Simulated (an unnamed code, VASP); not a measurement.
# Li2S: VASP beside the unnamed code

Wanted: the spread between two codes on one cell, functional and k mesh. The cell comes out of the VASP series on this material, whose earlier steps may have relaxed, scaled or displaced it; both programs get it as it stands.

Main program and level: unnamed code; plane waves, with VASP 6.6.1 beside it; relaxation of cell and atoms at LDA and relaxation of cell and atoms at PBE.

### Step 1. The starting structure

The structure is cubic, space group Fm-3m (No. 225). The conventional cell has a = 5.561 Å, b = 5.561 Å, c = 5.561 Å, α = 90.00°, β = 90.00°, γ = 90.00°. Nearest to S lie 8 Li at 2.41 Å. Li has 4 S at 2.41 Å nearest. Farther neighbours and most contacts between anions are not listed.

### Step 2. The unnamed code: relaxation of cell and atoms, LDA

The unnamed code runs on its default PAW (the set named soft_2) files.

The relaxed volume is the usual yardstick between codes: its relative difference is about their pressure difference at one cell divided by the bulk modulus.

The input, input.yaml:

```yaml
crystal:
  lattice:
    - [0.0, 2.7804355745, 2.7804355745]
    - [2.7804355745, 0.0, 2.7804355745]
    - [2.7804355745, 2.7804355745, 0.0]
  atoms:
    - { symbol: S, position: [0.0, 0.0, 0.0] }
    - { symbol: Li, position: [0.75, 0.75, 0.75] }
    - { symbol: Li, position: [0.25, 0.25, 0.25] }
hamiltonian:
  xc: lda
  pseudopotentials: { kind: paw }
kpoints:
  mp_grid: { grid: [12, 12, 12] }
scf:
  occupations: { method: methfessel_paxton, width: 0.15 }
relax:
  f_tol: 0.01
  max_steps: 60
  cell: { stress_tol: 0.05 }
output:
  forces: true
  stress: true
```

Started as:

```console
$ dft run input.yaml --threads 4 --pin off --max-ram 9216MiB --backend cpu --events-out ev --progress --plain --runs-dir out
```

Numbers of over 12 decimals in the logs are rounded to 6 here.

Log:

```text
Engine: dft, aarch64-unknown-linux-gnu
Pseudopotentials: kind: paw
Pseudopotential: S, paw, valence charge 6, recommended cutoff 420 eV (normal), S.paw
Pseudopotential: Li, paw, valence charge 3, recommended cutoff 420 eV (normal), Li.paw
Functional definition: SPW92
  exchange = slater_x
  correlation = pw_c
Crystal: 3 atoms, lattice volume = 42.990 Å³
Basis set: ecut = 420 eV, 869 PW (Γ)
Bands: 10, of which v1, the nominal top of the filled ones, is band 6 counted from 1 (5 counted from 0)
Symmetry: 48 space group operations
Space group: Fm-3m (ITA 225), of the structure as read, at distance tolerance 3.5e-5 Å
k-points: 72 of 1728
Non-local potential: S, projectors of the file, l = 0: 2, l = 1: 2, l = 2: 2
Non-local potential: Li, projectors of the file, l = 0: 3, l = 1: 2, l = 2: 1
PAW form: soft (Blöchl's): semilocal exchange-correlation on the pseudo side does not see the compensation charge
PAW frozen core: S, regenerated for the run's functional, and the local potential with it (the file was generated under x = pbe(κ = 0.804, μ = 0.219515), c = pbe(β = 0.066725))
PAW one-centre angular grid: S, 110 points (default); XC on 64 Gauss nodes
PAW one-centre angular grid: Li, 110 points (default); XC on 64 Gauss nodes
Initial density: superposition of atomic densities (neutral atoms: chi_scale 0, normalization atom), corrected by the library's trained network
Initial wavefunctions: pseudopotential atomic-orbital guess
Functional: x = slater, c = lda
SCF iter   1: F=—  HF=-1277.066847 eV  |F-HF|=—  |Δ(HF+E_count)|=         —  Δρ=6.23e-3  dr2=9.88e-3  ethr=1.77e-3  ⟨swp⟩=4.3  Hψ=4179  notcnv=0
preconditioner: auto → none  [insulator: Δε(μ)=3.055 eV  Ē_g=11.051 eV  σ=0.150 eV  W_gap=1.00  n_scr=8 (ndim 8)  ℏωp=16.0 eV  f_vac=0.000  D(μ)=-0.00/eV (n_scr^D=0)  ε∞_Penn≈3.1]
SCF iter   2: F=—  HF=-1277.056699 eV  |F-HF|=—  |Δ(HF+E_count)|=   1.01e-2  S|Δr|=    0.00e0  Δρ=2.72e-3  dr2=1.24e-3  ethr=8.24e-5  ⟨swp⟩=2.1  Hψ=1463  notcnv=0
SCF iter   3: F=—  HF=-1277.055024 eV  |F-HF|=—  |Δ(HF+E_count)|=   1.68e-3  S|Δr|=    0.00e0  Δρ=6.85e-4  dr2=3.65e-4  ethr=1.03e-5  ⟨swp⟩=2.0  Hψ=1149  notcnv=0
SCF iter   4: F=—  HF=-1277.054899 eV  |F-HF|=—  |Δ(HF+E_count)|=   1.25e-4  S|Δr|=    0.00e0  Δρ=1.11e-4  dr2=3.73e-6  ethr=3.04e-6  ⟨swp⟩=2.0  Hψ=937  notcnv=0
SCF iter   5: F=—  HF=-1277.054898 eV  |F-HF|=—  |Δ(HF+E_count)|=   6.61e-7  S|Δr|=    0.00e0  Δρ=1.80e-5  dr2=1.48e-7  ethr=3.11e-8  ⟨swp⟩=2.4  Hψ=1154  notcnv=0
SCF iter   6: F=-1277.054898 eV  HF=-1277.054898 eV  |F-HF|=7.05e-12  |Δ(HF+E_count)|=   5.05e-8  S|Δr|=    0.00e0  Δρ=1.33e-6  dr2=1.77e-10  ethr=8.33e-10  ⟨swp⟩=4.0  Hψ=2063  notcnv=0
SCF 1 converged in 6 iterations: F = -1277.054898 eV  dr2 = 1.77e-10
  greatest PAW one-centre occupation: 1.000 electrons in one spin orbital (limit 2), on the Li atom at site 2 (counted from 0), in its partial waves of l = 0
relax step   1: F+E_penalty+E_count = -1277.05489828 eV  Δ(F+E_penalty+E_count) = +0.000e0 eV  max|allowed force component| = 5.397e-18 eV/Å  Δτ_max = 0.0000 Å  P = +0.154 GPa  Ω = 42.990 Å³  (6 SCF iters, dr2 threshold 1.00e-7 eV, accepted)
[...]
relax step   2: F+E_penalty+E_count = -1277.05494974 eV  Δ(F+E_penalty+E_count) = -5.147e-5 eV  max|allowed force component| = 7.710e-17 eV/Å  Δτ_max = 0.0000 Å  P = +0.068 GPa  Ω = 43.069 Å³  energy of the carried Pulay correction = -3.536e-6 eV  (3 SCF iters, dr2 threshold 5.93e-8 eV, accepted)
[...]
relax step   3: F+E_penalty+E_count = -1277.05496045 eV  Δ(F+E_penalty+E_count) = -1.070e-5 eV  max|allowed force component| = 5.243e-17 eV/Å  Δτ_max = 0.0000 Å  P = +0.000 GPa  Ω = 43.133 Å³  energy of the carried Pulay correction = -6.360e-6 eV  (4 SCF iters, dr2 threshold 1.17e-8 eV, accepted)
[...]
relax step   4: F+E_penalty+E_count = -1277.05496796 eV  Δ(F+E_penalty+E_count) = -7.513e-6 eV  max|allowed force component| = 7.247e-17 eV/Å  Δτ_max = 0.0000 Å  P = +0.000 GPa  Ω = 43.133 Å³  stress off target by 5.83e-5 GPa  SCF on the basis re-selected at this cell (its energy is not comparable with the rows above)  (3 SCF iters)
basis re-selected at this cell: Δ(F+E_penalty+E_count) = -7.513e-6 eV, ΔP = -0.000 GPa vs the last step (what re-selecting the basis moved, of the pressure what is left beyond the Pulay correction that the steps carried, after the strain that the cell walked since its last selection, with what the two solves' SCF thresholds leave and, on support functions, any second-order correction that the steps lacked; it is no m [...]
SCF converged after 3 iterations
Stability not checked: this state was not tested for a lower state beside it, because cold or Methfessel-Paxton smearing, or corrected tetrahedra, fill the levels in a way that the test cannot read (fill_not_monotonic; see scf.lower_state_search)
Free energy (F): -1277.054968 eV
Harris-Foulkes:  -1277.054968 eV  (|F-HF|=6.82e-12)
Internal energy: -1277.054968 eV  (E = F + TS)
E sigma→0 (E₀):  -1277.054968 eV
Fermi energy:    4.209492 eV
Step filling:    the computed levels leave a gap of 3.1153 eV = 20.8 smearing widths at the electron count; against every level under it full and every level over it empty, smearing changes F+E_penalty+E_count by +2.16e-48 meV and its σ→0 estimate by -1.15e-46 meV
--- Per-component energies (eV) ---
  E_band       = -170.823502
  E_kinetic    = 154.205190
  E_local      = -356.393508  (includes V_loc(G=0)·N_el)
  E_nonlocal   = -36.569283
  E_hartree    = 107.238150
  E_xc         = -119.434592
  E_vxc        = -117.957095  (∫ρ·V_xc dr)
  E_paw        = -606.013406  (= ΣΔE_a)
  E_vpaw       = -28.585112  (= ΣTr[D̂ρ^β])
  E_aug_tail   = 0.000032  (compensation charges beyond the density's cutoff)
  E_ewald      = -420.240748
  E_core_change = 0.153198  (= ΣΔE_core)
  E_smearing   = 0.000000  (= −TS)
  E_closure    = 0.000000  (closes the sum)
  Σ components = -1277.054968   (vs F -1277.054968, Δ=0.00e0)
--- Forces (eV/Å), atoms counted from 1 ---
  atom   1  S      0.00000000    -0.00000000     0.00000000
  atom   2  Li     0.00000000     0.00000000     0.00000000
  atom   3  Li    -0.00000000    -0.00000000    -0.00000000
  max |Σ_I F_I| component: 3.24e-17 eV/Å
--- Stress (GPa, compression-positive) ---
        0.000058      -0.000000      -0.000000
       -0.000000       0.000058      -0.000000
       -0.000000      -0.000000       0.000058
  P = ⅓ Tr σ = 0.0001 GPa (0.001 kbar)
--- Relaxed structure (3 steps of the walk, 3 accepted, 1 SCFs on fresh bases) ---
  F+E_penalty+E_count = -1277.05496796 eV   max|allowed force component| = 7.247e-17 eV/Å   (the final SCF, on the basis selected at the relaxed cell)
  cell:  # Å, volume = 43.1329 Å³
    - [0, 2.783511, 2.783511]
    - [2.783511, 0, 2.783511]
    - [2.783511, 2.783511, 0]
  atoms:
    - { symbol: S, position: [0, 0, 0] }
    - { symbol: Li, position: [0.75, 0.75, 0.75] }
    - { symbol: Li, position: [0.25, 0.25, 0.25] }
```

Run time: 3.2 s. Hardware: 4 threads of Arm Neoverse N1, shared host; peak memory 0.33 GiB; 10 s of CPU time.

### Step 3. VASP: relaxation of cell and atoms, LDA

The same cell, functional (in two slightly different forms), mesh and smearing now go to VASP, with its own data sets and cutoff.

Lines of VASP's logs that name or quote its potential files are left out.

The input, INCAR:

```
SYSTEM = Li2S
PREC = Accurate
ENCUT = 650
EDIFF = 1E-06
NELM = 100
ISMEAR = 1
SIGMA = 0.15
LREAL = .FALSE.
ALGO = Normal
GGA = CA
NBANDS = 12
LORBIT = 11
LWAVE = .FALSE.
LCHARG = .FALSE.
KPAR = 4
IBRION = 2
NSW = 50
ISIF = 3
EDIFFG = -0.006
```

The input, POSCAR:

```
Li2S
1.0
    0.0000000000      2.7804355745      2.7804355745
    2.7804355745      0.0000000000      2.7804355745
    2.7804355745      2.7804355745      0.0000000000
S Li
1 2
Direct
    0.0000000000      0.0000000000      0.0000000000
    0.7500000000      0.7500000000      0.7500000000
    0.2500000000      0.2500000000      0.2500000000
```

The input, KPOINTS:

```
Automatic mesh
0
Gamma
12 12 12
0 0 0
```

PAW data sets: S and Li_sv (LDA family, release 64).

Started as:

```console
$ mpirun -np 4 vasp_std
```

Log:

```text
[banner, memory and clock lines left out]
running    4 mpi-ranks, on    1 nodes
 distrk:  each k-point on    1 cores,    4 groups
 distr:  one band on    1 cores,    1 groups

 POSCAR found type information on POSCAR S Li
 POSCAR found :  2 types and       3 ions
 LDA part: xc-table for (Slater(with rela. corr.)+CA(PZ))
 , standard interpolation
 POSCAR, INCAR and KPOINTS ok, starting setup
 FFT: planning ... GRIDC
 FFT: planning ... GRID_SOFT
 FFT: planning ... GRID
 WAVECAR not read
 entering main loop
       N       E                     dE             d eps       ncg     rms          rms(c)
DAV:   1     0.488324809271E+02    0.48832E+02   -0.61716E+03  1728   0.113E+03
DAV:   2    -0.600430335047E+01   -0.54837E+02   -0.52049E+02  2088   0.223E+02
DAV:   3    -0.131688716900E+02   -0.71646E+01   -0.71203E+01  3248   0.532E+01
DAV:   4    -0.133459438531E+02   -0.17707E+00   -0.17699E+00  2348   0.114E+01
DAV:   5    -0.133496303657E+02   -0.36865E-02   -0.36863E-02  2648   0.133E+00    0.405E+00
DAV:   6    -0.130492129667E+02    0.30042E+00   -0.49070E-01  2024   0.294E+00    0.299E+00
DAV:   7    -0.130149330187E+02    0.34280E-01   -0.12314E-01  2472   0.160E+00    0.169E+00
DAV:   8    -0.130138593009E+02    0.10737E-02   -0.21756E-02  2360   0.871E-01    0.628E-01
DAV:   9    -0.130135104239E+02    0.34888E-03   -0.81539E-04  2356   0.167E-01    0.385E-01
DAV:  10    -0.130134762417E+02    0.34182E-04   -0.30322E-04  1892   0.105E-01    0.102E-01
DAV:  11    -0.130134732148E+02    0.30269E-05   -0.38827E-05  2240   0.463E-02    0.593E-02
DAV:  12    -0.130134731414E+02    0.73403E-07   -0.37955E-06  2148   0.150E-02
   1 F= -.13013473E+02 E0= -.13013738E+02  d E =-.130135E+02
 curvature:   0.00 expect dE= 0.000E+00 dE for cont linesearch  0.000E+00
 trial: gam= 0.00000 g(F)=  0.554E-47 g(S)=  0.136E-05 ort = 0.000E+00 (trialstep = 0.100E+01)
 search vector abs. value=  0.136E-05
 reached required accuracy - stopping structural energy minimisation
```

OUTCAR, selected parts (step 3):

```text
ion  position               nearest neighbor table
   1  0.000  0.000  0.000-   2 2.41   2 2.41   2 2.41   3 2.41   3 2.41   3 2.41   3 2.41   2 2.41

  LATTYP: Found a face centered cubic cell.
 ALAT       =     5.5608711490

 Subroutine GETGRP returns: Found 48 space group operations
 (whereof 48 operations were pure point group operations)

The static configuration has the point symmetry O_h .

 Found     72 irreducible k-points:

   k-points           NKPTS =     72   k-points in BZ     NKDIM =     72   number of bands    NBANDS=     12

   dimension x,y,z NGX =    36 NGY =   36 NGZ =   36
   dimension x,y,z NGXF=    72 NGYF=   72 NGZF=   72

   ENCUT  =  650.0 eV  47.77 Ry    6.91 a.u.   8.17  8.17  8.17*2*pi/ulx,y,z

   NELECT =      12.0000    total number of electrons

 k-points in reciprocal lattice and weights: Automatic mesh
   0.00000000  0.00000000  0.00000000       0.001
   0.08333333  0.00000000  0.00000000       0.005
   0.16666667  0.00000000  0.00000000       0.005
   0.25000000  0.00000000  0.00000000       0.005
   0.33333333  0.00000000  0.00000000       0.005
   0.41666667  0.00000000  0.00000000       0.005
   0.50000000  0.00000000  0.00000000       0.002
   0.08333333  0.08333333  0.00000000       0.003
   0.16666667  0.08333333  0.00000000       0.014
[...]
-0.33333333  0.50000000  0.16666667       0.007
  -0.25000000  0.50000000  0.25000000       0.003

 average (electrostatic) potential at core
       1 -87.9278       2 -64.0164       3 -64.0164

 E-fermi :   1.9043

 k-point     1 :       0.0000    0.0000    0.0000
  band No.  band energies     occupation
    ...
      2     -41.1639      2.00000
      3      -9.3139      2.00000
      4       1.8596      1.48027
      5       1.8596      1.48027
      6       1.8596      1.48027
      7       6.3111      0.00000
      8       7.8952      0.00000
      9       7.8952      0.00000
     10       7.8952      0.00000
     11      13.1742      0.00000
    ...

 k-point     2 :       0.0833    0.0000    0.0000
  band No.  band energies     occupation
    ...
      2     -41.1648      2.00000
      3      -9.2851      2.00000
      4       1.5349      2.00274
      5       1.8115      1.85628
      6       1.8115      1.85628
      7       6.5304      0.00000
      8       8.0182      0.00000
      9       8.0182      0.00000
     10       8.0924      0.00000
     11      12.5036      0.00000
    ...

 k-point     3 :       0.1667    0.0000    0.0000
  band No.  band energies     occupation
    ...
      2     -41.1677      2.00000
      3      -9.2041      2.00000
      4       0.7999      2.00000
      5       1.6886      2.06062
      6       1.6886      2.06062
      7       6.9541      0.00000
      8       8.3010      0.00000
      9       8.3010      0.00000
     10       8.6448      0.00000
     11      11.8316      0.00000
    ...

  Total        0.0053071      0.0053071      0.0053071      0.0000000      0.0000000     -0.0000000
  in kB        0.1977892      0.1977892      0.1977892      0.0000000      0.0000000     -0.0000000
  external PRESSURE =       0.1977892 kB  Pullay stress =       0.0000000 kB

  energy-cutoff  :      650.00
  volume of cell :       42.99
      direct lattice vectors                 reciprocal lattice vectors
     0.000000000  2.780435574  2.780435574    -0.179827939  0.179827939  0.179827939
     2.780435574  0.000000000  2.780435574     0.179827939 -0.179827939  0.179827939
     2.780435574  2.780435574  0.000000000     0.179827939  0.179827939 -0.179827939

 POSITION                                       TOTAL-FORCE (eV/Angst)
 -----------------------------------------------------------------------------------
      0.00000      0.00000      0.00000        -0.000000     -0.000000     -0.000000
      4.17065      4.17065      4.17065         0.000000      0.000000      0.000000
      1.39022      1.39022      1.39022        -0.000000     -0.000000     -0.000000
 -----------------------------------------------------------------------------------
    total drift:                                0.000000      0.000000      0.000000

  FREE ENERGIE OF THE ION-ELECTRON SYSTEM (eV)
  ---------------------------------------------------
  free  energy   TOTEN  =       -13.0134731414 eV

  energy  without entropy=      -13.0142681902  energy(sigma->0) =      -13.01373816

 reached required accuracy - stopping structural energy minimisation

 total charge
# of ion       s       p       d       tot
------------------------------------------
    1        1.301   2.502   0.000   3.803
    2        2.025   0.084   0.000   2.109
    3        2.025   0.084   0.000   2.109
--------------------------------------------------
tot          5.351   2.671   0.000   8.022

[... 3 further parts left out ...]
```

Methfessel-Paxton smearing is not meant for a cell with a gap.

### Step 4. Side by side

Known differences besides the PAW data sets themselves: the two LDA forms differ slightly; both relaxations stop at a tolerance, which leaves soft axes loose, and VASP keeps its plane-wave basis; the cutoff is 420 eV in the unnamed code and 650 eV in VASP; the unnamed code makes its cores anew for this functional, VASP keeps those of its LDA data sets; the unnamed code adds a Pulay correction to the stress that steers its cell, VASP none. Total energies have different zeros and are not compared.

Both answers:

| quantity | unnamed code | VASP | difference |
| --- | --- | --- | --- |
| volume (Å³) | 43.13 | 42.99 | +0.33 % |
| edge a after relaxation, in the typed setting (Å) | 3.937 | 3.932 | +0.11 % |

The walks stopped with 0.00 GPa left in the unnamed code and 0.02 GPa in VASP; each walk ends within a tolerance, so the volume difference is uncertain by about these residues over the bulk modulus, most in soft cells.

(Continued in part 2 of 2.)

[Lines on the potential files, build, host, timing and source positions are cut from VASP's logs without a mark.]

[Logs are printed without paths, hosts, clocks, repeated set-up lines and the standing remarks that a program may print on its own settings, such as how far it seeks lower states.]

[Hosts, paths, dates, database ids (printed as entryN), source tags and the programs' standing remarks are cut or masked in the printed files.]
